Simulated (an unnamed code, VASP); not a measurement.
# Ta2PdSe6: VASP beside the unnamed code, part 3 of 3

Wanted: the spread between two codes on one cell, functional and k mesh.  The cell comes out of the VASP series on this material, whose earlier steps may have relaxed, scaled or displaced it; both programs get it as it stands.

VASP 6.6.1 and the unnamed code.

So far. Step 2 (VASP: band structure, LDA): The run ends at a pressure of -3.35 GPa, with forces up to 0.031 eV/Å.

## Step 7: VASP: band structure, LDA, spin-orbit coupling

Level of this step: LDA, spin-orbit coupling; plane waves and PAW (Ta_pv, Pd, Se) (VASP).

The same cell, functional (in two slightly different forms), mesh and smearing now go to VASP, with its own data sets and cutoff.

Contents of INCAR:

```
SYSTEM = Ta2PdSe6
PREC = Accurate
ENCUT = 400
EDIFF = 1E-06
NELM = 100
ISMEAR = 0
SIGMA = 0.02
LREAL = .FALSE.
ALGO = Normal
GGA = CA
LNONCOLLINEAR = .TRUE.
MAGMOM = 0 0 0 0 0 0 0 0 0 0 0 0 0 0 0 0 0 0 0 0 0 0 0 0 0 0 0
NBANDS = 86
GGA_COMPAT = .FALSE.
LASPH = .TRUE.
LSORBIT = .TRUE.
LMAXMIX = 4
LORBIT = 11
LWAVE = .FALSE.
LCHARG = .FALSE.
KPAR = 8
ISIF = 2
```

Contents of POSCAR:

```
Ta2PdSe6
1.0
    6.5689680000     -1.6998340000      0.0000000000
    6.5689680000      1.6998340000      0.0000000000
   -5.0943160000      0.0000000000      9.4678490000
Ta Pd Se
2 1 6
Direct
    0.6773901196      0.6773901196      0.2895620283
    0.3226098804      0.3226098804      0.7104379717
    0.0000000000      0.0000000000      0.0000000000
    0.2112206589      0.2112206589      0.1307840231
    0.7887793411      0.7887793411      0.8692159769
    0.6676103896      0.6676103896      0.5381138066
    0.0111043825      0.0111043825      0.2343583461
    0.9888956175      0.9888956175      0.7656416539
    0.3323896104      0.3323896104      0.4618861934
```

Contents of KPOINTS:

```
Automatic mesh
0
Gamma
8 8 4
0 0 0
```

Contents of KPOINTS_OPT:

```
Line mode
16
Line-mode
Reciprocal
  0.00000000   0.00000000   0.50000000 X
  0.00000000   0.00000000   0.00000000 GAMMA

  0.00000000   0.00000000   0.00000000 GAMMA
  0.00000000  -0.50000000   0.00000000 Y

  0.00000000  -0.50000000   0.50000000 L
  0.00000000   0.00000000   0.00000000 GAMMA

  0.00000000   0.00000000   0.00000000 GAMMA
  0.50000000   0.50000000  -0.50000000 Z

  0.50000000   0.50000000   0.00000000 N
  0.00000000   0.00000000   0.00000000 GAMMA

  0.00000000   0.00000000   0.00000000 GAMMA
  0.50000000   0.00000000  -0.50000000 M

  0.50000000   0.00000000   0.00000000 R
  0.00000000   0.00000000   0.00000000 GAMMA
```

The projector-augmented-wave data sets are Ta_pv, Pd and Se (LDA family, release 64).

Run with:

```console
mpirun -np 8 vasp_ncl
```

Numbers of over 12 decimals in the logs are rounded to 6 here.

Log:

```text
[banner, memory and clock lines left out]
running    8 mpi-ranks, on    1 nodes
[...]
[... a notice as in an earlier step ...]

 LDA part: xc-table for (Slater(with rela. corr.)+CA(PZ))
 , standard interpolation
 POSCAR, INCAR and KPOINTS ok, starting setup
[...]
entering main loop
       N       E                     dE             d eps       ncg     rms          rms(c)
DAV:   1     0.440784410517E+03    0.44078E+03   -0.27810E+04 14744   0.116E+03
DAV:   2    -0.307600043141E+02   -0.47154E+03   -0.45475E+03 15916   0.288E+02
DAV:   3    -0.668558162377E+02   -0.36096E+02   -0.35289E+02 15840   0.744E+01
DAV:   4    -0.679863616585E+02   -0.11305E+01   -0.11194E+01 16816   0.130E+01
[...]
DAV:  14    -0.647753305668E+02   -0.39748E-05   -0.15323E-05 16624   0.207E-02    0.130E-02
DAV:  15    -0.647753295166E+02    0.10502E-05   -0.80191E-06 15792   0.169E-02    0.599E-03
DAV:  16    -0.647753296745E+02   -0.15793E-06   -0.15747E-06 11048   0.530E-03
   1 F= -.64775330E+02 E0= -.64775002E+02  d E =-.655431E-03  mag=    -0.0000    -0.0000     0.0000
 Start KPOINTS_OPT (optional k-point list driver)
k-point batch [1-78\112]
       N       E                     dE             ncg
DAV:   1     0.542763383612E+04   -0.35538E+05    14760
DAV:   2    -0.319535187681E+05   -0.37381E+05    16030
DAV:   3    -0.348565466299E+05   -0.29030E+04    16008
DAV:   4    -0.349636675613E+05   -0.10712E+03    17144
[...]
DAV:   8    -0.349668555958E+05   -0.84127E-04    15928
DAV:   9    -0.349668555996E+05   -0.37962E-05    11104
DAV:  10    -0.349668556001E+05   -0.41385E-06    10576
k-point batch [79-112\112]
       N       E                     dE             ncg
DAV:   1     0.219404851879E+05   -0.29564E+05     6432
DAV:   2     0.614089787028E+04   -0.15800E+05     6914
DAV:   3     0.495810509451E+04   -0.11828E+04     6904
DAV:   4     0.491704612532E+04   -0.41059E+02     7560
[...]
DAV:   8     0.491594177856E+04   -0.30913E-04     6848
DAV:   9     0.491594177715E+04   -0.14162E-05     4936
DAV:  10     0.491594177699E+04   -0.15718E-06     4528
```

Hardware: 8 MPI ranks of Intel Xeon 6975P-C (Granite Rapids), shared host.

OUTCAR, selected parts (step 7):

```text
  Total       -2.2263182     -5.3932698     -5.9092589      0.0000000      0.0000000     -0.5974674
  in kB      -16.8699130    -40.8674704    -44.7773743      0.0000000      0.0000000     -4.5273054
  external PRESSURE =     -34.1715859 kB  Pullay stress =       0.0000000 kB

 POSITION                                       TOTAL-FORCE (eV/Angst)
 -----------------------------------------------------------------------------------
      7.42439      0.00000      2.74153        -0.002759      0.000000      0.006851
      0.61923      0.00000      6.72632         0.002759      0.000000     -0.006851
      0.00000      0.00000      0.00000         0.000000      0.000000      0.000000
      2.10875      0.00000      1.23824         0.011066      0.000000     -0.014917
      5.93487      0.00000      8.22961        -0.011066      0.000000      0.014917
      6.02970      0.00000      5.09478        -0.009846      0.000000      0.004943
     -1.04801      0.00000      2.21887        -0.010420      0.000000     -0.009098
      9.09163      0.00000      7.24898         0.010420      0.000000      0.009098
      2.01392      0.00000      4.37307         0.009846      0.000000     -0.004943
 -----------------------------------------------------------------------------------
    total drift:                               -0.000000     -0.000000      0.000000

  FREE ENERGIE OF THE ION-ELECTRON SYSTEM (eV)
  ---------------------------------------------------
  free  energy   TOTEN  =       -64.7753296745 eV

  energy  without entropy=      -64.7746742440  energy(sigma->0) =      -64.77500196

 magnetization (x)
# of ion       s       p       d       tot
------------------------------------------
    1        0.000   0.000   0.000   0.000
    2        0.000   0.000   0.000   0.000
    3        0.000   0.000   0.000   0.000
    4        0.000   0.000   0.000   0.000
    5        0.000   0.000   0.000   0.000
    6        0.000   0.000   0.000   0.000
    7        0.000   0.000   0.000   0.000
    8        0.000   0.000   0.000   0.000
    9        0.000   0.000   0.000   0.000
--------------------------------------------------
tot          0.000   0.000   0.000   0.000

 magnetization (y)
# of ion       s       p       d       tot
------------------------------------------
    1       -0.000   0.000   0.000   0.000
    2       -0.000   0.000   0.000   0.000
    3        0.000  -0.000  -0.000  -0.000
    4       -0.000  -0.000   0.000  -0.000
    5       -0.000  -0.000   0.000  -0.000
    6       -0.000  -0.000   0.000  -0.000
    7       -0.000   0.000   0.000   0.000
    8       -0.000   0.000   0.000   0.000
    9       -0.000  -0.000   0.000  -0.000
--------------------------------------------------
tot          0.000  -0.000   0.000   0.000

 magnetization (z)
# of ion       s       p       d       tot
------------------------------------------
    1        0.000   0.000   0.000   0.000
    2        0.000   0.000   0.000   0.000
    3        0.000   0.000   0.000   0.000
    4        0.000   0.000   0.000   0.000
    5        0.000   0.000   0.000   0.000
    6        0.000   0.000   0.000   0.000
    7        0.000   0.000   0.000   0.000
    8        0.000   0.000   0.000   0.000
    9        0.000   0.000   0.000   0.000
--------------------------------------------------
tot          0.000   0.000   0.000   0.000

[... 1 part as in an earlier step ...]

[... 2 further parts left out ...]
[key lines of the parts left out:]
E-fermi :   3.6904
```

The run ends at a pressure of -3.42 GPa, with forces up to 0.019 eV/Å.

## Step 8: Differences

What differs besides the data sets and the points named for the pairs above, as far as they apply: spin-orbit coupling enters by fully relativistic files in the unnamed code and inside the spheres in VASP; the data sets hold 140 valence electrons in the unnamed code (fully relativistic PAW (standard-fr) files) and 68 in VASP. Total energies have different zeros and are not compared.

Both answers:

| quantity | unnamed code | VASP | difference |
| --- | --- | --- | --- |
| pressure (GPa) | -3.81 | -3.42 | -0.39 |

At this near-relaxed geometry the largest component of a force difference is 84 meV/Å. Levels from 3 eV below to 2 eV above the Fermi level differ by 11 meV r.m.s. and 27 meV at most; each VASP level is matched to the nearest of the unnamed code, which flatters the figure a little.

## Step 9: Looking for the cause

The difference is large enough to ask for its cause, so further runs change the set-up of one program at a time, as the table lists.

| run | r.m.s. force difference (meV/Å) |
| --- | --- |
| as above | 35 |
| cores kept as stored, as VASP does, whose cores stay as stored | 31 |
| unnamed code's larger PAW set (cutoff 720 eV) | 33 |

Wall times of the further runs, in the table's order: the unnamed code 6.7 min and the unnamed code 27 min, on 4 threads of Arm Neoverse V2, shared host.

## Step 10: Summary of results

```
r.m.s. force difference (band structure, LDA)                      : 28 meV/Å
r.m.s. force difference (band structure, LDA, spin-orbit coupling) : 35 meV/Å
```

In words: The r.m.s. force difference is 35 meV/Å (band structure, LDA, spin-orbit coupling), beyond the 12 meV/Å picked in this series as the mark of a large difference. For band structure, LDA: no further run halves the r.m.s. force difference; only the unnamed code's side was varied. For band structure, LDA, spin-orbit coupling: no further run halves the r.m.s. force difference; only the unnamed code's side was varied. 2 further runs on this material are not shown. How closely two codes agree says nothing of how well the functional describes the real material.

[Lines on the potential files, build, host, timing and source positions are cut from VASP's logs without a mark.]

[Logs are printed without paths, hosts, clocks, repeated set-up lines and the standing remarks that a program may print on its own settings, such as how far it seeks lower states.]

[Hosts, paths, dates, database ids (printed as entryN), source tags and the programs' standing remarks are cut or masked in the printed files.]
